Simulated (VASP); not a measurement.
# YSb (Fmmm) in VASP: a series of runs, part 2 of 2

VASP 6.6.1. Earlier steps stand in the parts before.

### 5 Single point, PBEsol (strain +0.0937 x Voigt [1, -1, 0, 0, 0, 0])

INCAR

```
SYSTEM = YSb
ALGO = Normal
EDIFF = 1E-7
ENCUT = 520
GGA = PS
ISIF = 2
ISMEAR = 0
LASPH = .TRUE.
LCHARG = .FALSE.
LREAL = .FALSE.
LWAVE = .FALSE.
NBANDS = 15
NELM = 100
PREC = Accurate
SIGMA = 0.15
```

KPOINTS

```
k-points
0
G
  14 14 14
  0 0 0
```

POSCAR

```
YSb
1.0
    0.0000000000      2.8049985000      3.0950000000
    3.3850015000      0.0000000000      3.0950000000
    3.3850015000      2.8049985000      0.0000000000
Y Sb
1 1
Direct
    0.5000000000      0.5000000000      0.5000000000
    0.0000000000      0.0000000000      0.0000000000
```

Potentials or basis: VASP PAW PBE potentials, release 64 (Y_sv, Sb).

The run is started by

```sh
$ cat potpaw_PBE.64/Y_sv/POTCAR potpaw_PBE.64/Sb/POTCAR > POTCAR
$ mpirun -np 1 vasp_std > vasp.out
```

OUTCAR:

```text
SYSTEM = YSb
   EDIFF = 1E-7
   ENCUT = 520
   GGA = PS
   ISIF = 2
   ISMEAR = 0
   LASPH = .TRUE.
   LREAL = .FALSE.
   NELM = 100
   PREC = Accurate

 ion  position               nearest neighbor table
   1  0.500  0.500  0.500-   2 2.80   2 2.80   2 3.10   2 3.10   2 3.39   2 3.39
   2  0.000  0.000  0.000-   1 2.80   1 2.80   1 3.10   1 3.10   1 3.39   1 3.39

  LATTYP: Found a face centered orthorhombic cell.
 ALAT       =     5.6099970000
 B/A-ratio  =     1.1033873993
 C/A-ratio  =     1.2067747986

  Lattice vectors:

 A1 = (  -3.3850015000,   0.0000000000,  -3.0950000000)
 A2 = (  -3.3850015000,   2.8049985000,   0.0000000000)
 A3 = (   0.0000000000,   2.8049985000,  -3.0950000000)

Analysis of symmetry for initial positions (statically):
=====================================================================
 Subroutine PRICEL returns:
 Original cell was already a primitive cell.

 Routine SETGRP: Setting up the symmetry group for a
 face centered orthorhombic supercell.

 Subroutine GETGRP returns: Found  8 space group operations
 (whereof  8 operations were pure point group operations)
 out of a pool of  8 trial point group operations.

The static configuration has the point symmetry D_2h.

Analysis of symmetry for dynamics (positions and initial velocities):
=====================================================================
 Subroutine PRICEL returns:
 Original cell was already a primitive cell.

 Routine SETGRP: Setting up the symmetry group for a
 face centered orthorhombic supercell.

 Subroutine GETGRP returns: Found  8 space group operations
 (whereof  8 operations were pure point group operations)
 out of a pool of  8 trial point group operations.

The dynamic configuration has the point symmetry D_2h.

 Subroutine INISYM returns: Found  8 space group operations
 (whereof  8 operations are pure point group operations),
 and found     1 'primitive' translations

----------------------------------------------------------------------------------------

                                     Primitive cell

  volume of cell :      58.7736

  direct lattice vectors                    reciprocal lattice vectors
     0.000000000  2.804998500  3.095000000    -0.147710422  0.178253215  0.161550889
     3.385001500  0.000000000  3.095000000     0.147710422 -0.178253215  0.161550889
     3.385001500  2.804998500  0.000000000     0.147710422  0.178253215 -0.161550889

  length of vectors
     4.176965595  4.586639309  4.396163298     0.282296417  0.282296417  0.282296417

  position of ions in fractional coordinates (direct lattice)
     0.500000000  0.500000000  0.500000000
     0.000000000  0.000000000  0.000000000

  ion indices of the primitive-cell ions
   primitive index   ion index
                 1           1
                 2           2

----------------------------------------------------------------------------------------

 KPOINTS: k-points

Automatic generation of k-mesh.
 Grid dimensions read from file:
 generate k-points for:   14   14   14

 Generating k-lattice:

  Cartesian coordinates                     Fractional coordinates (reciprocal lattice)
[... 41 lines left out ...]
 [... further k-points ...]
   k-points           NKPTS =    428   k-points in BZ     NKDIM =    428   number of bands    NBANDS=     15
   number of dos      NEDOS =    301   number of ions     NIONS =      2
   total plane-waves  NPLWV =  41472
   dimension x,y,z NGX =    32 NGY =   36 NGZ =   36
   dimension x,y,z NGXF=    64 NGYF=   72 NGZF=   72
   ions per type =               1   1
   NGX,Y,Z   is equivalent  to a cutoff of  12.74, 13.05, 13.61 a.u.
   NGXF,Y,Z  is equivalent  to a cutoff of  25.47, 26.10, 27.23 a.u.
 SYSTEM =  YSb
   PREC   = accura    normal or accurate (medium, high low for compatibility)
   ISTART =      0    job   : 0-new  1-cont  2-samecut
   ICHARG =      2    charge: 1-file 2-atom 10-const
   ISPIN  =      1    spin polarized calculation?
   LNONCOLLINEAR =      F non collinear calculations
   LSORBIT =      F    spin-orbit coupling
   LASPH  =      T    aspherical Exc in radial PAW
   ENCUT  =  520.0 eV  38.22 Ry    6.18 a.u.   7.77  8.53  8.17*2*pi/ulx,y,z
   NELM   =    100;   NELMIN=  2; NELMDL= -5     # of ELM steps
   EDIFF  = 0.1E-06   stopping-criterion for ELM
   LREAL  =      F    real-space projection
   EDIFFG = 0.1E-05   stopping-criterion for IOM
   NSW    =      0    number of steps for IOM
   IBRION =     -1    ionic relax: 0-MD 1-quasi-New 2-CG
   NFREE  =      0    steps in history (QN), initial steepest desc. (CG)
   ISIF   =      2    stress and relaxation
   ISYM   =      2    0-nonsym 1-usesym 2-fastsym
   POTIM  = 0.5000    time-step for ionic-motion
   TEBEG  =    0.0;   TEEND  =   0.0 temperature during run
   PSTRESS=    0.0 pullay stress
   NELECT =      16.0000    total number of electrons
   NUPDOWN=      -1.0000    fix difference up-down
   EMIN   =  10.00;   EMAX   =-10.00  energy-range for DOS
   EFERMI =   0.00;   METHOD = LEGACY
   ISMEAR =     0;   SIGMA  =   0.15  broadening in eV -4-tet -1-fermi 0-gaus
   EFERMI_NEDOS =   21; number of points for ismear=-14 and -15
   IALGO  =     38    algorithm
   IMIX   =      4    mixing-type and parameters
     AMIX     =   0.40;   BMIX     =  1.00
     AMIX_MAG =   1.60;   BMIX_MAG =  1.00
  volume/ion in A,a.u.               =      29.39       198.31
  Fermi-wavevector in a.u.,A,eV,Ry     =   1.061013  2.005024 15.316744  1.125749
  Thomas-Fermi vector in A             =   2.196414
   LORBIT       =      0    0 simple, 1 ext, 2 COOP (PROOUT), +10 PAW based schemes
   GGA     = PS    functional components
   LHFCALC =     F    Hartree Fock is set to
   AEXX    =    0.0000 exact exchange contribution
   IVDW    =     0    specifies the selected vdW correction
   LEPSILON=     F    determine dielectric tensor
   LRPA    =     F    only Hartree local field effects (RPA)
 non-spin polarized calculation
 Gauss-broadening in eV      SIGMA  =   0.15
  energy-cutoff  :      520.00
  volume of cell :       58.77
 maximum number of plane-waves:      1616
   NGX = 15   NGY = 17   NGZ = 17

 number of electron      16.0000000 magnetization

 Free energy of the ion-electron system (eV)
  ---------------------------------------------------
  ext. energy  EPLUGINS =         0.00000000
  ---------------------------------------------------
  free energy    TOTEN  =       -13.32313527 eV

  energy without entropy =      -13.31956968  energy(sigma->0) =      -13.32135248

 E-fermi :   5.1103     XC(G=0):  -9.7879

 val. band max:        5.1063844482   @ k =   0.0714   0.0000   0.0714
 cond. band min:       5.1232161321   @ k =   0.5000  -0.4286   0.0714
 fundamental gap:      0.0168316839
 Fermi energy:         5.1102991997

 k-point     1 :       0.0000    0.0000    0.0000
  band No.  band energies     occupation
      1     -37.5957      2.00000
      2     -17.6476      2.00000
      3     -17.6180      2.00000
      4     -17.5770      2.00000
      5      -4.9012      2.00000
      6       5.5916      0.00001
      7       5.6195      0.00000
      8       5.8239      0.00000
      9       6.0299      0.00000
     10       6.1225      0.00000
     11       6.1803      0.00000
     12       6.8113      0.00000
     13       6.8257      0.00000
     14      10.0231      0.00000
[... 401 lines left out ...]
      2     -17.6681      2.00000
      3     -17.6495      2.00000
      4     -17.6023      2.00000
      5      -4.2146      2.00000
      6       2.5494      2.00000
      7       3.9728      2.00000
      8       4.2821      2.00000
      9       6.0789      0.00000
     10       6.9966      0.00000
     11       7.5479      0.00000
     12       8.5058      0.00000
     13      10.1280      0.00000
     14      11.4645      0.00000
     15      12.6140      0.00000

 [... further k-points ...]

------------------------ aborting loop because EDIFF is reached ----------------------------------------

  FORCE on cell =-STRESS in cart. coord.  units (eV):
  Direction    XX          YY          ZZ          XY          YZ          ZX
  --------------------------------------------------------------------------------------
  -------------------------------------------------------------------------------------
  Total       -3.1829643      6.9172385     -0.8408867      0.0000000      0.0000000      0.0000000
  in kB      -86.7681239    188.5650441    -22.9227086      0.0000000      0.0000000      0.0000000
  external PRESSURE =      26.2914039 kB  Pullay stress =       0.0000000 kB

 VOLUME and BASIS-vectors are now :
 -----------------------------------------------------------------------------
  energy-cutoff  :      520.00
  volume of cell :       58.77
      direct lattice vectors                 reciprocal lattice vectors
     0.000000000  2.804998500  3.095000000    -0.147710422  0.178253215  0.161550889
     3.385001500  0.000000000  3.095000000     0.147710422 -0.178253215  0.161550889
     3.385001500  2.804998500  0.000000000     0.147710422  0.178253215 -0.161550889

 POSITION                                       TOTAL-FORCE (eV/Angst)
 -----------------------------------------------------------------------------------
      3.38500      2.80500      3.09500         0.000000      0.000000      0.000000
      0.00000      0.00000      0.00000         0.000000     -0.000000     -0.000000
 -----------------------------------------------------------------------------------
    total drift:                                0.000000     -0.000000      0.000000

  FREE ENERGIE OF THE ION-ELECTRON SYSTEM (eV)
  ---------------------------------------------------
  free  energy   TOTEN  =       -13.3231352662 eV

  energy  without entropy=      -13.3195696843  energy(sigma->0) =      -13.32135248
```

stdout:

```text
POSCAR found type information on POSCAR Y Sb
 POSCAR found :  2 types and       2 ions
 scaLAPACK will be used
 -----------------------------------------------------------------------------
|                                                                             |
|                                                                             |
|     You enforced a specific xc type in the INCAR file but a different       |
|     I HOPE YOU KNOW WHAT YOU ARE DOING!                                     |
|                                                                             |
 -----------------------------------------------------------------------------

 LDA part: xc-table for (Slater+PW92), standard interpolation
 POSCAR, INCAR and KPOINTS ok, starting setup
 FFT: planning ... GRIDC
 FFT: planning ... GRID_SOFT
 FFT: planning ... GRID
 WAVECAR not read
 entering main loop
```

Wall time 3.2 min (1 thread of AMD EPYC 9R45 (Zen 5), shared host); peak memory 0.54 GiB.

Results:

| Item | Value |
| --- | --- |
| Free energy | -13.3231 eV |
| Pressure | 2.6 GPa |
| Band gap on the k mesh | zero (bands 8 and 9 overlap by 1.27 eV) |

Levels at points of the mesh, in eV from the Fermi level:
| k point | band 6 | band 7 | band 8 | band 9 | band 10 | band 11 |
| --- | --- | --- | --- | --- | --- | --- |
| (0.00, 0.00, 0.00) | 0.48 | 0.51 | 0.71 | 0.92 | 1.01 | 1.07 |
| (0.50, 0.00, 0.00) | -4.31 | -2.05 | -1.89 | 2.69 | 3.07 | 3.10 |
| (0.50, 0.50, 0.00) | -2.99 | -0.72 | -0.52 | -0.45 | 1.93 | 3.03 |
| (0.50, 0.00, 0.50) | -2.34 | -1.37 | -1.13 | -0.56 | 2.51 | 3.05 |
| (0.00, 0.50, 0.50) | -3.31 | -0.52 | -0.22 | -0.18 | 2.19 | 3.23 |

Caveat: the cell differs from its parent crystal (strain +0.0937 x Voigt [1, -1, 0, 0, 0, 0]); the stress differs along the axes, from -9 to 19 GPa; the PAW data sets were made with another functional, which shifts forces and pressure a little; spin-orbit coupling is left out, which moves the levels of the heavy elements.

### 6 Single point, PBEsol (strain -0.0750 x Voigt [1, -1, 0, 0, 0, 0])

INCAR

```
SYSTEM = YSb
  PREC = Accurate
  ENCUT = 520
  EDIFF = 1E-7
  ISMEAR = 0
  SIGMA = 0.15
  LREAL = .False.
  LASPH = .True.
  NELM = 80
  ALGO = Normal
  ISIF = 2
  LWAVE = .False.
  LCHARG = .False.
  GGA = PS
  NBANDS = 15
```

KPOINTS

```
regular mesh
0
Gamma
  14 14 14
  0 0 0
```

POSCAR

```
YSb
1.0
    0.0000000000      3.3271250000      3.0950000000
    2.8628750000      0.0000000000      3.0950000000
    2.8628750000      3.3271250000      0.0000000000
Y Sb
1 1
Direct
    0.5000000000      0.5000000000      0.5000000000
    0.0000000000      0.0000000000      0.0000000000
```

Potentials or basis: VASP PAW PBE potentials, release 64 (Y_sv, Sb).

The run is started by

```sh
$ cat potpaw_PBE.64/Y_sv/POTCAR potpaw_PBE.64/Sb/POTCAR > POTCAR
$ mpirun -np 1 vasp_std > vasp.out
```

It took 3.1 min on 1 thread of AMD EPYC 9R45 (Zen 5), shared host; peak memory 0.54 GiB.

Results (log left out):

```yaml
Free_energy: -13.4941 eV
Pressure: 0.9 GPa
Band_gap_on_the_k_mesh: zero (bands 8 and 9 overlap by 1.26 eV)
```

Stress tensor (GPa, compression positive):
```
12.82  0.00  0.00
 0.00 -7.95  0.00
 0.00  0.00 -2.20
```

Levels at points of the mesh, in eV from the Fermi level:
```csv
k point,band 5,band 6,band 7,band 8,band 9,band 10,band 11,band 12
"(0.00, 0.00, 0.00)",-9.96,0.57,0.60,0.73,0.93,1.07,1.12,1.57
"(0.50, 0.00, 0.00)",-8.40,-4.28,-1.96,-1.84,2.72,3.06,3.15,3.23
"(0.50, 0.50, 0.00)",-8.80,-2.96,-0.75,-0.57,-0.46,2.07,3.15,3.25
"(0.50, 0.00, 0.50)",-8.97,-3.23,-0.50,-0.32,-0.31,2.27,3.14,3.42
"(0.00, 0.50, 0.50)",-8.67,-2.47,-1.24,-1.05,-0.53,2.50,3.02,3.18
```

Caveat: the cell differs from its parent crystal (strain -0.0750 x Voigt [1, -1, 0, 0, 0, 0]); the stress differs along the axes, from -8 to 13 GPa; the PAW data sets were made with another functional, which shifts forces and pressure a little; spin-orbit coupling is left out, which moves the levels of the heavy elements.

### 7 Summary

```csv
cell,gap on the mesh (eV),pressure (GPa)
"a = 4.717, b = 4.062, c = 4.426 Å, angles 67.4, 52.6, 60.0°, 2 atoms",none,10.6
"a = 4.100, b = 4.673, c = 4.415 Å, angles 53.5, 66.5, 60.0°, 2 atoms",none,7.4
"a = 4.138, b = 4.630, c = 4.405 Å, angles 54.5, 65.5, 60.0°, 2 atoms",none,4.8
"a = 4.177, b = 4.587, c = 4.396 Å, angles 55.4, 64.6, 60.0°, 2 atoms",none,2.6
"a = 4.544, b = 4.216, c = 4.389 Å, angles 63.7, 56.3, 60.0°, 2 atoms",none,0.9
```

Alike in all rows: task single point; level PBEsol; potentials or basis VASP PAW PBE potentials, release 64 (Y_sv, Sb); no spin polarisation; k mesh 14 × 14 × 14; cutoff (eV) 520; smearing gaussian 0.15 eV.

Caveats: the PAW data sets were made with another functional, which shifts forces and pressure a little; spin-orbit coupling is left out, which moves the levels of the heavy elements; the stress differs along the axes, from -10 to 45 GPa (at least some runs); the stress differs along the axes, from -10 to 35 GPa (at least some runs); the stress differs along the axes, from -9 to 26 GPa (at least some runs); the stress differs along the axes, from -9 to 19 GPa (at least some runs); the stress differs along the axes, from -8 to 13 GPa (at least some runs).

Absolute energies hang on the potentials; compare differences alone.
